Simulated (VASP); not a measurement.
## VASP 6.6.1 run: SO2

INCAR

```
ISIF = 2
NELM = 120
LWAVE = .FALSE.
NSW = 0
IBRION = -1
LASPH = .TRUE.
SIGMA = 0.02
LREAL = .FALSE.
NELECT = 35.98
ISMEAR = -1
GGA = PE
NBANDS = 27
EDIFF = 1E-7
ENCUT = 520
LCHARG = .FALSE.
PREC = Accurate
```

KPOINTS

```
KPOINTS created by Atomic Simulation Environment
0
Gamma
4 6 6
0 0 0
```

POSCAR

```
S  O
 1.0000000000000000
     5.8552371304238910    0.0000000000000000    0.0000000000000000
     0.0000000000000000    2.8948743772366883    2.9954586195235611
     0.0000000000000000   -2.8948743772366883    2.9954586195235611
 S   O
   2   4
Cartesian
  0.0000000000000000  0.0000000000000000 -0.0365422492103941
  2.9276185652119451 -0.0000000000000001  2.9589163703131662
  0.8422339522318890 -2.0035112240741126  3.7206579783363178
  5.0130031781920001  2.0035112240741131  3.7206579783363178
  2.0853846129800564  0.8913631531625746  3.7206579783363183
  3.7698525174438342 -0.8913631531625745  3.7206579783363178
```

The recommended PBE PAW datasets give the neutral cell 36 valence electrons.

Command

```
mpirun -np 1 vasp_std
```

How does this run end, and what does it give?

It converged. Results: pressure 3.1 GPa; largest force 0.45 eV/Å.

OSZICAR

```
N       E                     dE             d eps       ncg     rms          rms(c)
DAV:   1     0.217497625221E+03    0.21750E+03   -0.17640E+04  2106   0.115E+03
DAV:   2    -0.247242706384E+02   -0.24222E+03   -0.23468E+03  2603   0.274E+02
DAV:   3    -0.394982774755E+02   -0.14774E+02   -0.14671E+02  2758   0.723E+01
DAV:   4    -0.396327881154E+02   -0.13451E+00   -0.13438E+00  2591   0.765E+00
DAV:   5    -0.396345868902E+02   -0.17988E-02   -0.17986E-02  2598   0.859E-01    0.522E+01
DAV:   6    -0.343278259767E+02    0.53068E+01   -0.18504E+01  2257   0.306E+01    0.279E+01
DAV:   7    -0.343161510166E+02    0.11675E-01   -0.20173E+00  2232   0.959E+00    0.113E+01
DAV:   8    -0.342924418023E+02    0.23709E-01   -0.94061E-02  2768   0.212E+00    0.104E+00
DAV:   9    -0.342870664034E+02    0.53754E-02   -0.30682E-02  2579   0.121E+00    0.518E-01
DAV:  10    -0.342874956299E+02   -0.42923E-03   -0.29835E-03  2426   0.433E-01    0.825E-02
DAV:  11    -0.342874442390E+02    0.51391E-04   -0.10314E-04  2608   0.919E-02    0.336E-02
DAV:  12    -0.342874525769E+02   -0.83379E-05   -0.31145E-05  2452   0.350E-02    0.168E-02
DAV:  13    -0.342874515410E+02    0.10360E-05   -0.26782E-06  2659   0.122E-02    0.280E-03
DAV:  14    -0.342874515464E+02   -0.54233E-08   -0.87129E-07  2264   0.548E-03
   1 F= -.34287452E+02 E0= -.34287209E+02  d E =-.485213E-03
```

The cell is charged and sits in a uniform background.

On sound settings PBE gives a gap of 2.54 eV on its mesh and a pressure of 3.3 GPa for the intended cell.

The VASP run behind this (6 atoms in its input) took 89 s (wall time) on one MPI rank of Intel Xeon Platinum 8488C. The host was shared, so the time is rough.
